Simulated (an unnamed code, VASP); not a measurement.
# Cross-check of Si53C54 (V_Si) between VASP and the unnamed code, part 2 of 2

One calculation is typed for both programs; each brings its own data sets. How far apart do they land? Of the first pair: The structure shown is the start of the unnamed-code relaxation below; VASP solves that cell, so the two are compared at the walk's first step.

VASP 6.6.1 and the unnamed code.

So far. Step 3 (VASP: single point, PBEsol, start cell, pair 1): The run ends at a pressure of 0.15 GPa, with forces up to 2.5 eV/Å.

### 6. VASP: single point, PBEsol, relaxed atoms in a fixed cell, pair 2

Level of this step: PBEsol, spin-polarised from a ferrimagnetic start; plane waves and PAW (Si, C) (VASP).

The same cell, functional and mesh now go to VASP, with its own data sets.

The input, INCAR:

```
SYSTEM = Si53C54
PREC = Accurate
ENCUT = 520
EDIFF = 1E-06
NELM = 200
ISMEAR = 0
SIGMA = 0.01
LREAL = Auto
ALGO = Normal
GGA = PS
NBANDS = 288
ISPIN = 2
MAGMOM = 0 -0 -0 -0 0 -0 0 0 0 0 -0 0 0 -0 -0 0 -0 0 0 -0 -0 0 -0 0 -0 0 0 -0 0 -0 -0 0 -0 0 0 0 0 0 0 0 0 0 -0 -0 0 -0 -0 0 -0 0 0 -0 0 0 0 -0 0 0.04 0 0 0 0 0 -0 0 0 0 0.03 0 0.01 0.01 0.01 0 0.03 0 0.01 0 -0 0 0 0.03 0.31 0 0 0 -0.01 0.03 -0.13 0.01 0 0 0 -0 -0 0 0 0 0 0 0 0 0 0.34 0 0.03 0.31 0
LORBIT = 11
LWAVE = .FALSE.
LCHARG = .FALSE.
ISIF = 2
ISYM = 0
NUPDOWN = 2
LASPH = .TRUE.
GGA_COMPAT = .FALSE.
NCORE = 2
```

The input, POSCAR:

```
Si53C54
1.0
    9.2365502509      0.0000000000      0.0000000000
   -4.6182751254      7.9990871606      0.0000000000
    0.0000000000      0.0000000000     15.1082490000
Si C
53 54
Direct
    0.1116533659      0.2216878856      0.8325831338
    0.2217759068      0.1117912337      0.3325351361
[... 2 atom lines left out ...]
    0.9991107803      0.0006058938      0.4988663342
[... 2 atom lines left out ...]
    0.2216569709      0.4447568080      0.3321359069
    0.2225277369      0.4443453860      0.6660334229
[... 7 atom lines left out ...]
    0.9969606230      0.6643886762      0.4984210176
[... 2 atom lines left out ...]
    0.5550659453      0.1121294495      0.3324924199
[... 2 atom lines left out ...]
    0.3328165457      0.0007020075      0.4991496092
[... 2 atom lines left out ...]
    0.5543725010      0.4444321519      0.3337468523
    0.5566097837      0.4454658019      0.6668011392
[... 1 atom line left out ...]
    0.3330589470      0.3344652867      0.4989100731
[... 2 atom lines left out ...]
    0.5542873725      0.7792188691      0.3331648744
    0.5569575517      0.7763920367      0.6664959971
[... 1 atom line left out ...]
    0.3326894421      0.6639779926      0.4977727571
[... 2 atom lines left out ...]
    0.8886781999      0.1117634402      0.3321566174
    0.8890378932      0.1108550377      0.6660272585
[... 1 atom line left out ...]
    0.6693834455      0.0007280757      0.4978054874
[... 2 atom lines left out ...]
    0.8884222648      0.4449894067      0.3321688209
    0.8890409826      0.4443443635      0.6661632812
[... 1 atom line left out ...]
    0.6690238608      0.3366129573      0.4984506935
[... 2 atom lines left out ...]
    0.8890992825      0.7791065677      0.3338963882
    0.8879273098      0.7767575766      0.6668139010
[... 3 atom lines left out ...]
    0.9998446016      0.0016271026      0.3739685579
[... 2 atom lines left out ...]
    0.2219860814      0.1114818747      0.5410652754
[... 5 atom lines left out ...]
    0.2215036126      0.4440897079      0.5411787305
[... 2 atom lines left out ...]
    0.9993144369      0.6670302895      0.3738791691
    0.1123034813      0.8888705281      0.7084702785
[... 1 atom line left out ...]
    0.2223586053      0.7781034229      0.5411797177
[... 3 atom lines left out ...]
    0.4444283544      0.2209744690      0.7084876294
[... 1 atom line left out ...]
    0.5554201984      0.1112362702      0.5411858416
[... 2 atom lines left out ...]
    0.3319376243      0.3337450943      0.3740004447
    0.4445821132      0.5549401607      0.7082048407
    0.5548513994      0.4443088719      0.2076991538
    0.5451382642      0.4243855873      0.5454148312
[... 2 atom lines left out ...]
    0.3315601950      0.6670367478      0.3734866374
    0.4447809138      0.8886469743      0.7081132489
    0.5545605285      0.7787884258      0.2072752100
    0.5465964365      0.7867951266      0.5439597517
[... 2 atom lines left out ...]
    0.6664284593      0.0019257144      0.3734981438
[... 2 atom lines left out ...]
    0.8893289682      0.1119376724      0.5411718266
[... 2 atom lines left out ...]
    0.6664374012      0.3342648295      0.3738767302
    0.7783453482      0.5549955442      0.7083580843
[... 1 atom line left out ...]
    0.8893857479      0.4441151147      0.5413216850
[... 2 atom lines left out ...]
    0.6652566629      0.6684049793      0.3638343886
    0.7784150656      0.8887573862      0.7081854410
    0.8889459999      0.7783935857      0.2076907237
    0.9094120524      0.7885346359      0.5454185138
    0.7779553207      0.8887410320      0.0413798071
```

The input, KPOINTS:

```
Points of the shifted mesh
1
Reciprocal
 0.2500000000  0.2500000000  0.2500000000 1
```

The projector-augmented-wave data sets are Si and C (PBE family, release 64).

Command:

```
$ mpirun -np 8 vasp_std
```

Log:

```text
[banner, memory and clock lines left out]
running    8 mpi-ranks, on    1 nodes
[...]
[... a notice as in an earlier step ...]

 LDA part: xc-table for (Slater+PW92), standard interpolation
 POSCAR, INCAR and KPOINTS ok, starting setup
[...]
entering main loop
       N       E                     dE             d eps       ncg     rms          rms(c)
DAV:   1     0.128292355787E+04    0.12829E+04   -0.19483E+05  1152   0.134E+03
DAV:   2    -0.790883001245E+03   -0.20738E+04   -0.19688E+04  1416   0.239E+02
DAV:   3    -0.938108268123E+03   -0.14723E+03   -0.14558E+03  1408   0.603E+01
DAV:   4    -0.941681746158E+03   -0.35735E+01   -0.35586E+01  1408   0.102E+01
[...]
DAV:  17    -0.849979585155E+03   -0.21714E-05   -0.22449E-06   832   0.310E-03    0.532E-03
DAV:  18    -0.849979586245E+03   -0.10903E-05   -0.99061E-07   752   0.183E-03    0.321E-03
DAV:  19    -0.849979586708E+03   -0.46242E-06   -0.25614E-07   744   0.103E-03
   1 F= -.84997959E+03 E0= -.84997959E+03  d E =-.205929E-13  mag=     1.9985
```

Hardware: 8 MPI ranks of Intel Xeon 6975P-C (Granite Rapids), shared host.

OUTCAR, selected parts (step 6):

```text
  FREE ENERGIE OF THE ION-ELECTRON SYSTEM (eV)
  ---------------------------------------------------
  free  energy   TOTEN  =      -849.9795867077 eV

  energy  without entropy=     -849.9795867077  energy(sigma->0) =     -849.97958671

 magnetization (x)
# of ion       s       p       d       tot
------------------------------------------
    1        0.000   0.000   0.000   0.000
    2       -0.000  -0.000   0.000  -0.001
    3       -0.000  -0.001   0.000  -0.001
    4       -0.000  -0.000   0.000  -0.000
    5       -0.001  -0.002   0.000  -0.003
    6       -0.000  -0.000   0.000  -0.000
    7       -0.000   0.000   0.000   0.000
    8       -0.000  -0.000   0.000  -0.000
    9       -0.000   0.000   0.000   0.000
   10       -0.000   0.000   0.000   0.000
   11       -0.000  -0.000   0.000  -0.000
   12       -0.000   0.000   0.000   0.000
   13        0.001   0.003   0.000   0.004
[...]
--------------------------------------------------
tot          0.075   0.892   0.000   0.967
```

The run ends at a pressure of 0.50 GPa, with forces up to 0.025 eV/Å.

### 7. Side by side

What differs besides the data sets and the points named for the pairs above, as far as they apply: site moments are counted in spheres of each program's own size. Total energies have different zeros and are not compared.

The two programs side by side:

| quantity | unnamed code | VASP | difference |
| --- | --- | --- | --- |
| total moment, fixed by the input (μB) | 2.00 | 2.00 | 0.00 |
| moment on C103 (μB) | 0.34 | 0.32 | +0.02 |
| moment on C82 (μB) | 0.31 | 0.29 | +0.02 |
| moment on C106 (μB) | 0.31 | 0.29 | +0.02 |
| moment on C88 (μB) | -0.13 | -0.12 | -0.01 |

The largest component of a force difference here is 19 meV/Å.

### 8. Results

* r.m.s. force difference (single point, PBEsol, start cell, pair 1): 0.56 % of the r.m.s. force
* difference in moment on C82 (single point, PBEsol, relaxed atoms in a fixed cell, pair 2): 0.021 μB

**Reading.** The r.m.s. force difference is 0.56 % of the r.m.s. force (single point, PBEsol, start cell, pair 1), within the 3 % picked in this series as the mark of a large difference. Such differences can come from data sets, numerical settings and the points named under the comparisons, not from the functional's error against experiment.

[Lines on the potential files, build, host, timing and source positions are cut from VASP's logs without a mark.]

[Logs are printed without paths, hosts, clocks, repeated set-up lines and the standing remarks that a program may print on its own settings, such as how far it seeks lower states.]

[Hosts, paths, dates, database ids (printed as entryN), source tags and the programs' standing remarks are cut or masked in the printed files.]

[VASP runs that did not converge can be left out without a line of their own.]
